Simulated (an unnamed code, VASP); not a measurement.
# Ti3Zn: VASP beside the unnamed code, part 2 of 3

One calculation is typed for both programs; each brings its own data sets and cutoff. How far apart do they land? The structure shown is the end of the VASP relaxation below.

VASP 6.6.1 and the unnamed code.

So far: The starting structure; VASP: relaxation, PBEsol.

### Step 3. The unnamed code: single point, PBEsol

Level of this step: the unnamed code beside VASP: Kohn-Sham DFT, plane waves, PBEsol (unnamed code).

The unnamed code runs on its default PAW (the set named soft_2) files.

The same cell, functional, mesh and smearing now go to the unnamed code, which takes its cutoff from its data sets.

File input.yaml:

```yaml
crystal:
  lattice:
    - [3.92665232, 0.0, 0.0]
    - [0.0, 3.92665232, 0.0]
    - [0.0, 0.0, 25.47850265]
  atoms:
    - { symbol: Ti, position: [0.5, 0.0, 0.29436581] }
    - { symbol: Ti, position: [0.0, 0.5, 0.29436581] }
    - { symbol: Ti, position: [0.0, 0.0, 0.37661948] }
    - { symbol: Ti, position: [0.0, 0.5, 0.45887316] }
    - { symbol: Ti, position: [0.5, 0.0, 0.45887316] }
    - { symbol: Ti, position: [0.5, 0.5, 0.53679782] }
    - { symbol: Ti, position: [0.5, 0.0, 0.61892991] }
    - { symbol: Ti, position: [0.0, 0.5, 0.61892991] }
    - { symbol: Ti, position: [0.0, 0.0, 0.69564896] }
    - { symbol: Zn, position: [0.5, 0.5, 0.37661948] }
    - { symbol: Zn, position: [0.0, 0.0, 0.53768497] }
    - { symbol: Zn, position: [0.5, 0.5, 0.6919768] }
hamiltonian:
  xc: pbesol
  pseudopotentials: { kind: paw }
kpoints:
  mp_grid: { grid: [5, 5, 1] }
scf:
  occupations: { method: methfessel_paxton, width: 0.1 }
  n_extra_bands: 7
efield:
  axis: 3
  dipole_correction: true
  ramp_width: 0.04
output:
  forces: true
  eigenvalues: true
```

Launch:

```console
dft run input.yaml --threads 4 --pin off --max-ram 9216MiB --backend cpu --events-out ev --progress --plain --runs-dir out
```

Numbers of over 12 decimals in the logs are rounded to 6 here.

Output:

```text
scf.n_extra_bands = 7 over 72 filled bands (N_el = 144.0): the run solves 79 bands
Engine: dft, aarch64-unknown-linux-gnu
Pseudopotentials: kind: paw
Pseudopotential: Ti, paw, valence charge 12, recommended cutoff 420 eV (normal), Ti.paw
Pseudopotential: Zn, paw, valence charge 12, recommended cutoff 420 eV (normal), Zn.paw
Functional definition: PBEsol
  exchange = pbesol_x
  correlation = pbesol_c
Crystal: 12 atoms, lattice volume = 392.843 Å³
Basis set: ecut = 420 eV, 7757 PW (Γ), exchange–correlation on 54×54×360 points (8 copies of the dense FFT grid, shifted against one another)
Bands: 79, of which v1, the nominal top of the filled ones, is band 72 counted from 1 (71 counted from 0)
Symmetry: 8 space group operations
Space group: P4mm (ITA 99), of the structure as read, at distance tolerance 7.3e-5 Å
k-points: 6 of 25
Non-local potential: Ti, projectors of the file, l = 0: 3, l = 1: 2, l = 2: 3, l = 3: 1
Non-local potential: Zn, projectors of the file, l = 0: 2, l = 1: 2, l = 2: 3, l = 3: 1
PAW form: soft (Blöchl's): semilocal exchange-correlation on the pseudo side does not see the compensation charge
PAW frozen core: Ti, regenerated for the run's functional, and the local potential with it (the file was generated under x = pbe(κ = 0.804, μ = 0.219515), c = pbe(β = 0.066725))
PAW frozen core: Zn, regenerated for the run's functional, and the local potential with it (the file was generated under x = pbe(κ = 0.804, μ = 0.219515), c = pbe(β = 0.066725))
PAW one-centre angular grid: Ti, 590 points (default); XC on 64 Gauss nodes
PAW one-centre angular grid: Zn, 590 points (default); XC on 64 Gauss nodes
Initial density: superposition of atomic densities (neutral atoms: chi_scale 0, normalization atom), corrected by the library's trained network
Initial wavefunctions: pseudopotential atomic-orbital guess
Functional: x = pbesol(κ = 0.804, μ = 0.123457), c = pbesol(β = 0.046)
SCF iter   1: F=—  HF=-32105.393798 eV  |F-HF|=—  |Δ(HF+E_count)|=         —  Δρ=7.58e-3  dr2=1.69e0  ethr=1.77e-3  p=0.001 e·Å  D=6.31e-4 V/Å  ΔV_dip=-0.02 eV  dr2_dipole=6.06e-1  V_vac-E_F(+/−)=3.97/3.99 eV  ⟨swp⟩=9.3  Hψ=2237  notcnv=0
efield: sawtooth ramp at fractional position 0.9750 (placed from the atoms, in the widest stretch of the axis that holds none; the zero of the levels goes with the place), width 0.0400; the density the first Hamiltonian is built on has a dipole p = 0.001 e·Å; the dipole correction subtracts the counter field D = 6.31e-4 V/Å, which shifts the + side's vacuum level by -0.02 eV against the − side's; the planar-averaged density in the ramp window peaks in size at 9.1e-5 e/Å³
preconditioner: auto → LDOS  [metal: Δε(μ)=0.037 eV  Ē_g=4.374 eV  σ=0.100 eV  W_gap=0.30  n_scr=82 (ndim 8)  ℏωp=15.9 eV  f_vac=0.458  D(μ)=20.86/eV (n_scr^D=176)  β→1.0]
SCF iter   2: F=—  HF=-32105.371730 eV  |F-HF|=—  |Δ(HF+E_count)|=   2.21e-2  S|Δr|=    0.00e0  Δρ=6.45e-3  dr2=4.46e-1  ethr=1.17e-3  p=0.029 e·Å  D=1.33e-2 V/Å  ΔV_dip=-0.34 eV  dr2_dipole=2.03e-2  V_vac-E_F(+/−)=3.84/4.17 eV  ⟨swp⟩=2.2  Hψ=693  notcnv=0  defer=2
SCF iter   3: F=—  HF=-32105.342216 eV  |F-HF|=—  |Δ(HF+E_count)|=   2.95e-2  S|Δr|=    0.00e0  Δρ=2.75e-3  dr2=6.61e-2  ethr=3.09e-4  p=0.030 e·Å  D=1.37e-2 V/Å  ΔV_dip=-0.35 eV  dr2_dipole=1.60e-4  V_vac-E_F(+/−)=3.78/4.13 eV  ⟨swp⟩=2.0  Hψ=701  notcnv=0  defer=2
SCF iter   4: F=—  HF=-32105.336913 eV  |F-HF|=—  |Δ(HF+E_count)|=   5.30e-3  S|Δr|=    0.00e0  Δρ=8.95e-4  dr2=5.02e-3  ethr=4.59e-5  p=0.034 e·Å  D=1.57e-2 V/Å  ΔV_dip=-0.40 eV  dr2_dipole=8.65e-5  V_vac-E_F(+/−)=3.76/4.16 eV  ⟨swp⟩=2.0  Hψ=769  notcnv=0  defer=1
SCF iter   5: F=—  HF=-32105.336294 eV  |F-HF|=—  |Δ(HF+E_count)|=   6.19e-4  S|Δr|=    0.00e0  Δρ=3.36e-4  dr2=1.11e-3  ethr=3.48e-6  p=0.036 e·Å  D=1.67e-2 V/Å  ΔV_dip=-0.43 eV  dr2_dipole=4.32e-5  V_vac-E_F(+/−)=3.74/4.16 eV  ⟨swp⟩=2.0  Hψ=684  notcnv=0  defer=1
SCF iter   6: F=—  HF=-32105.336360 eV  |F-HF|=—  |Δ(HF+E_count)|=   6.61e-5  S|Δr|=    0.00e0  Δρ=2.32e-4  dr2=5.80e-4  ethr=7.73e-7  p=0.039 e·Å  D=1.82e-2 V/Å  ΔV_dip=-0.46 eV  dr2_dipole=6.61e-5  V_vac-E_F(+/−)=3.71/4.17 eV  ⟨swp⟩=2.0  Hψ=686  notcnv=0  defer=1
SCF iter   7: F=—  HF=-32105.336358 eV  |F-HF|=—  |Δ(HF+E_count)|=   2.19e-6  S|Δr|=    0.00e0  Δρ=8.02e-5  dr2=2.08e-4  ethr=4.03e-7  p=0.042 e·Å  D=1.93e-2 V/Å  ΔV_dip=-0.49 eV  dr2_dipole=8.58e-5  V_vac-E_F(+/−)=3.69/4.18 eV  ⟨swp⟩=2.0  Hψ=668  notcnv=0  defer=1
SCF iter   8: F=—  HF=-32105.336363 eV  |F-HF|=—  |Δ(HF+E_count)|=   5.19e-6  S|Δr|=    0.00e0  Δρ=3.88e-5  dr2=4.09e-5  ethr=1.45e-7  p=0.043 e·Å  D=1.98e-2 V/Å  ΔV_dip=-0.51 eV  dr2_dipole=1.73e-5  V_vac-E_F(+/−)=3.68/4.18 eV  ⟨swp⟩=1.5  Hψ=482  notcnv=0  defer=1
SCF iter   9: F=—  HF=-32105.336013 eV  |F-HF|=—  |Δ(HF+E_count)|=   3.50e-4  S|Δr|=    0.00e0  Δρ=1.66e-5  dr2=2.20e-6  ethr=2.84e-8  p=0.043 e·Å  D=2.00e-2 V/Å  ΔV_dip=-0.51 eV  dr2_dipole=1.02e-7  V_vac-E_F(+/−)=3.67/4.18 eV  ⟨swp⟩=2.0  Hψ=544  notcnv=0  defer=1
SCF iter  10: F=—  HF=-32105.336013 eV  |F-HF|=—  |Δ(HF+E_count)|=   1.86e-7  S|Δr|=    0.00e0  Δρ=6.85e-6  dr2=6.04e-7  ethr=1.53e-9  p=0.044 e·Å  D=2.01e-2 V/Å  ΔV_dip=-0.51 eV  dr2_dipole=7.11e-10  V_vac-E_F(+/−)=3.67/4.18 eV  ⟨swp⟩=2.5  Hψ=693  notcnv=0  defer=1
SCF iter  11: F=—  HF=-32105.336013 eV  |F-HF|=—  |Δ(HF+E_count)|=   2.65e-7  S|Δr|=    0.00e0  Δρ=4.32e-6  dr2=3.30e-7  ethr=4.19e-10  p=0.044 e·Å  D=2.01e-2 V/Å  ΔV_dip=-0.51 eV  dr2_dipole=6.18e-8  V_vac-E_F(+/−)=3.67/4.18 eV  ⟨swp⟩=2.3  Hψ=698  notcnv=0  defer=1
SCF iter  12: F=-32105.336013 eV  HF=-32105.336013 eV  |F-HF|=1.19e-8  |Δ(HF+E_count)|=  2.69e-10  S|Δr|=    0.00e0  Δρ=1.84e-6  dr2=3.92e-8  ethr=6.94e-11  p=0.044 e·Å  D=2.01e-2 V/Å  ΔV_dip=-0.51 eV  dr2_dipole=1.47e-9  V_vac-E_F(+/−)=3.67/4.18 eV  ⟨swp⟩=6.3  Hψ=2079  notcnv=0
SCF 1 converged in 12 iterations: F = -32105.336013 eV  dr2 = 3.92e-8
  greatest PAW one-centre occupation: 0.999 electrons in one spin orbital (limit 2), on the Ti atom at site 7 (counted from 0), in its partial waves of l = 0
SCF converged after 12 iterations
Stability not checked: this state was not tested for a lower state beside it, because cold or Methfessel-Paxton smearing, or corrected tetrahedra, fill the levels in a way that the test cannot read (fill_not_monotonic; see scf.lower_state_search)
Free energy (F): -32105.336013 eV
Harris-Foulkes:  -32105.336013 eV  (|F-HF|=1.19e-8)
Internal energy: -32105.325875 eV  (E = F + TS)
E sigma→0 (E₀):  -32105.333479 eV
Entropy (-TS):   -0.010138 eV (-0.845 meV/atom)
Fermi energy:    4.531056 eV
Step filling:    the computed levels leave a gap of 0.0173 eV = 0.2 smearing widths at the electron count; against every level under it full and every level over it empty, smearing changes F+E_penalty+E_count by -6.296 meV and its σ→0 estimate by -3.762 meV
Dipole field:    D = 0.020087 V/Å  (p = 0.043609 e·Å, saw-weighted, corrected)
Work function:   Φ+ = 3.6723 eV   Φ− = 4.1841 eV
Levels:          The Fermi level and band energies are counted from a zero that moves with the ramp; work functions are not
--- Per-component energies (eV) ---
  E_band       = -2398.340559
  E_kinetic    = 2848.438968
  E_local      = -153348.770755  (includes V_loc(G=0)·N_el)
  E_nonlocal   = 1915.373291
  E_hartree    = 75067.135375
  E_xc         = -1279.927475
  E_vxc        = -1254.104634  (∫ρ·V_xc dr)
  E_paw        = -14557.890717  (= ΣΔE_a)
  E_vpaw       = -2693.425857  (= ΣTr[D̂ρ^β])
  E_aug_tail   = -0.000021  (compensation charges beyond the density's cutoff)
  E_efield     = 0.000438  (sawtooth field / dipole correction)
  E_vefield    = -0.119478  (∫n·V_field dr)
  E_ewald      = 57246.668498
  E_core_change = 3.646524  (= ΣΔE_core)
  E_smearing   = -0.010138  (= −TS)
  E_closure    = 0.000000  (closes the sum)
  Σ components = -32105.336013   (vs F -32105.336013, Δ=0.00e0)
--- Forces (eV/Å), atoms counted from 1 ---
  atom   1  Ti     0.00000000     0.00000000     0.67302361
  atom   2  Ti    -0.00000000     0.00000000     0.67302361
  atom   3  Ti    -0.00000000     0.00000000    -0.90068197
  atom   4  Ti     0.00000000     0.00000000    -0.09603082
  atom   5  Ti     0.00000000     0.00000000    -0.09603082
  atom   6  Ti     0.00000000     0.00000000    -0.01399741
  atom   7  Ti     0.00000000     0.00000000     0.01232690
  atom   8  Ti     0.00000000     0.00000000     0.01232690
  atom   9  Ti    -0.00000000     0.00000000    -0.01894870
  atom  10  Zn    -0.00000000     0.00000000    -0.25151090
  atom  11  Zn    -0.00000000     0.00000000     0.02512356
  atom  12  Zn    -0.00000000     0.00000000    -0.01852869
  max |Σ_I F_I| component: 9.53e-5 eV/Å
--- Band table (eV; the first three rows and the last of 6) ---
  k-point 0: bands = [... 68 lower, 4.1001, 4.1001, 4.2095, 4.4754, 4.6534, 5.0203, 5.1881, 5.1881, ... 3 higher]
  k-point 1: bands = [... 68 lower, 4.0510, 4.1278, 4.2545, 4.5586, 4.6452, 4.9298, 5.0473, 5.1326, ... 3 higher]
  k-point 2: bands = [... 68 lower, 4.0694, 4.2187, 4.3026, 4.4562, 4.6150, 4.9606, 5.0282, 5.1865, ... 3 higher]
  k-point 5: bands = [... 68 lower, 4.2294, 4.3738, 4.4076, 4.5257, 4.5996, 4.7039, 4.9837, 4.9924, ... 3 higher]
```

It took 8 s on 4 threads of Arm Neoverse V1, shared host; peak memory 0.91 GiB.

The column dr2 measures how far the density is from self-consistency, as an energy; F and HF (Harris–Foulkes) agree once it is small.

### Step 4. Side by side

Known differences besides the potentials themselves: the data sets hold 144 valence electrons in the unnamed code (default PAW (the set named soft_2) files) and 126 in VASP; the cutoff is 420 eV in the unnamed code and 300 eV in VASP (PREC = Normal); the unnamed code makes its cores anew for this functional, VASP keeps those of its PBE data sets; VASP leaves aspherical gradient terms in its spheres out (LASPH is not set), the unnamed code keeps them. Total energies have different zeros and are not compared.

Forces on 8 of the 12 atoms, those with the largest forces and the largest differences (eV/Å; atoms numbered as in POSCAR):

| atom | unnamed code x, y, z | VASP x, y, z |
| --- | --- | --- |
| Ti1 | 0.000, 0.000, 0.673 | 0.000, 0.000, 0.663 |
| Ti2 | 0.000, 0.000, 0.673 | 0.000, 0.000, 0.663 |
| Ti3 | 0.000, 0.000, -0.901 | 0.000, 0.000, -0.895 |
| Ti4 | 0.000, 0.000, -0.096 | 0.000, 0.000, -0.096 |
| Ti5 | 0.000, 0.000, -0.096 | 0.000, 0.000, -0.096 |
| Zn10 | 0.000, 0.000, -0.252 | 0.000, 0.000, -0.243 |
| Zn11 | 0.000, 0.000, 0.025 | 0.000, 0.000, 0.026 |
| Zn12 | 0.000, 0.000, -0.019 | 0.000, 0.000, 0.000 |

The forces differ by 4.7 meV/Å r.m.s., which is 2.1 % of the r.m.s. force of 0.22 eV/Å (both taken over all components, held atoms included). VASP's last cycles still show a density residual of 3e-03, so its state may not be settled.

### Step 5. VASP: band structure, PBEsol

With cell and atoms fixed, the geometry can't cause a difference; cores, projectors, grids and the points listed under the comparison can.

File INCAR:

```
SYSTEM = Ti3Zn
PREC = Normal
ENCUT = 300
EDIFF = 1E-06
NELM = 120
ISMEAR = 1
SIGMA = 0.1
LREAL = .FALSE.
ALGO = Fast
GGA = PS
NBANDS = 94
LORBIT = 11
LWAVE = .TRUE.
LCHARG = .TRUE.
IDIPOL = 3
LDIPOL = .TRUE.
DIPOL = 0.5 0.5 0.497
LVHAR = .TRUE.
LVACPOTAV = .TRUE.
LELF = .TRUE.
NEDOS = 1500
```

File POSCAR:

```
Ti3Zn
1.0
    3.9266523200      0.0000000000      0.0000000000
    0.0000000000      3.9266523200      0.0000000000
    0.0000000000      0.0000000000     25.4785026500
Ti Zn
9 3
Direct
    0.5000000000      0.0000000000      0.2943658100
    0.0000000000      0.5000000000      0.2943658100
    0.0000000000      0.0000000000      0.3766194800
    0.0000000000      0.5000000000      0.4588731600
    0.5000000000      0.0000000000      0.4588731600
    0.5000000000      0.5000000000      0.5367978232
    0.5000000000      0.0000000000      0.6189299109
    0.0000000000      0.5000000000      0.6189299109
    0.0000000000      0.0000000000      0.6956489625
    0.5000000000      0.5000000000      0.3766194800
    0.0000000000      0.0000000000      0.5376849654
    0.5000000000      0.5000000000      0.6919767990
```

File KPOINTS:

```
Automatic mesh
0
Gamma
5 5 1
0 0 0
```

File KPOINTS_OPT:

```
Line mode
14
Line-mode
Reciprocal
  0.50000000   0.50000000   0.00000000 M
  0.00000000   0.00000000   0.00000000 GAMMA

  0.00000000   0.00000000   0.00000000 GAMMA
  0.00000000   0.50000000   0.00000000 X

  0.00000000   0.50000000   0.00000000 X
  0.50000000   0.50000000   0.00000000 M
```

Potentials, in the order of the species: Ti_pv and Zn (PBE family, release 64).

Launch:

```console
mpirun -np 2 vasp_std
```

Output:

```text
[banner, memory and clock lines left out]
running    2 mpi-ranks, on    1 nodes
[...]
[... a notice as in an earlier step ...]

 LDA part: xc-table for (Slater+PW92), standard interpolation
 POSCAR, INCAR and KPOINTS ok, starting setup
[...]
entering main loop
       N       E                     dE             d eps       ncg     rms          rms(c)
DAV:   1     0.109108678559E+04    0.10911E+04   -0.49800E+04  1176   0.966E+02
DAV:   2    -0.120695661847E+02   -0.11032E+04   -0.10626E+04  1128   0.371E+02
DAV:   3    -0.895503804768E+02   -0.77481E+02   -0.72847E+02  1312   0.113E+02
DAV:   4    -0.922357739616E+02   -0.26854E+01   -0.26289E+01  1384   0.203E+01
[...]
RMM:  34    -0.771022927292E+02   -0.25391E-05   -0.20062E-07   797   0.134E-03    0.238E-03
RMM:  35    -0.771022947638E+02   -0.20346E-05   -0.16891E-07   793   0.127E-03    0.186E-03
RMM:  36    -0.771022951908E+02   -0.42698E-06   -0.53298E-08   638   0.877E-04
|                                                                             |
[...]
1 F= -.77102295E+02 E0= -.77098887E+02  d E =-.102252E-01
 Start KPOINTS_OPT (optional k-point list driver)
k-point batch [1-6\42]
       N       E                     dE             ncg
DAV:   1    -0.518297291382E+04   -0.23328E+05     1232
DAV:   2    -0.112639576498E+05   -0.60810E+04     1128
DAV:   3    -0.116925976436E+05   -0.42864E+03     1346
DAV:   4    -0.117090195111E+05   -0.16422E+02     1376
DAV:   5    -0.117095002712E+05   -0.48076E+00     1416
DAV:   6    -0.117095252954E+05   -0.25024E-01     1442
DAV:   7    -0.117095257213E+05   -0.42590E-03     1520
DAV:   8    -0.117095257342E+05   -0.12895E-04     1368
DAV:   9    -0.117095257349E+05   -0.67943E-06      944
[...]
k-point batch [37-42\42]
       N       E                     dE             ncg
DAV:   1    -0.517043251233E+04   -0.24672E+05     1232
DAV:   2    -0.112553087209E+05   -0.60849E+04     1128
DAV:   3    -0.116841302351E+05   -0.42882E+03     1338
DAV:   4    -0.117008487959E+05   -0.16719E+02     1384
DAV:   5    -0.117013257457E+05   -0.47695E+00     1434
DAV:   6    -0.117013521174E+05   -0.26372E-01     1472
DAV:   7    -0.117013525262E+05   -0.40871E-03     1512
DAV:   8    -0.117013525346E+05   -0.84195E-05     1344
DAV:   9    -0.117013525348E+05   -0.22320E-06      930
 writing wavefunctions
```

(Part 2 of 3 ends here.)

[Lines on the potential files, build, host, timing and source positions are cut from VASP's logs without a mark.]

[Logs are printed without paths, hosts, clocks, repeated set-up lines and the standing remarks that a program may print on its own settings, such as how far it seeks lower states.]

[Hosts, paths, dates, database ids (printed as entryN), source tags and the programs' standing remarks are cut or masked in the printed files.]
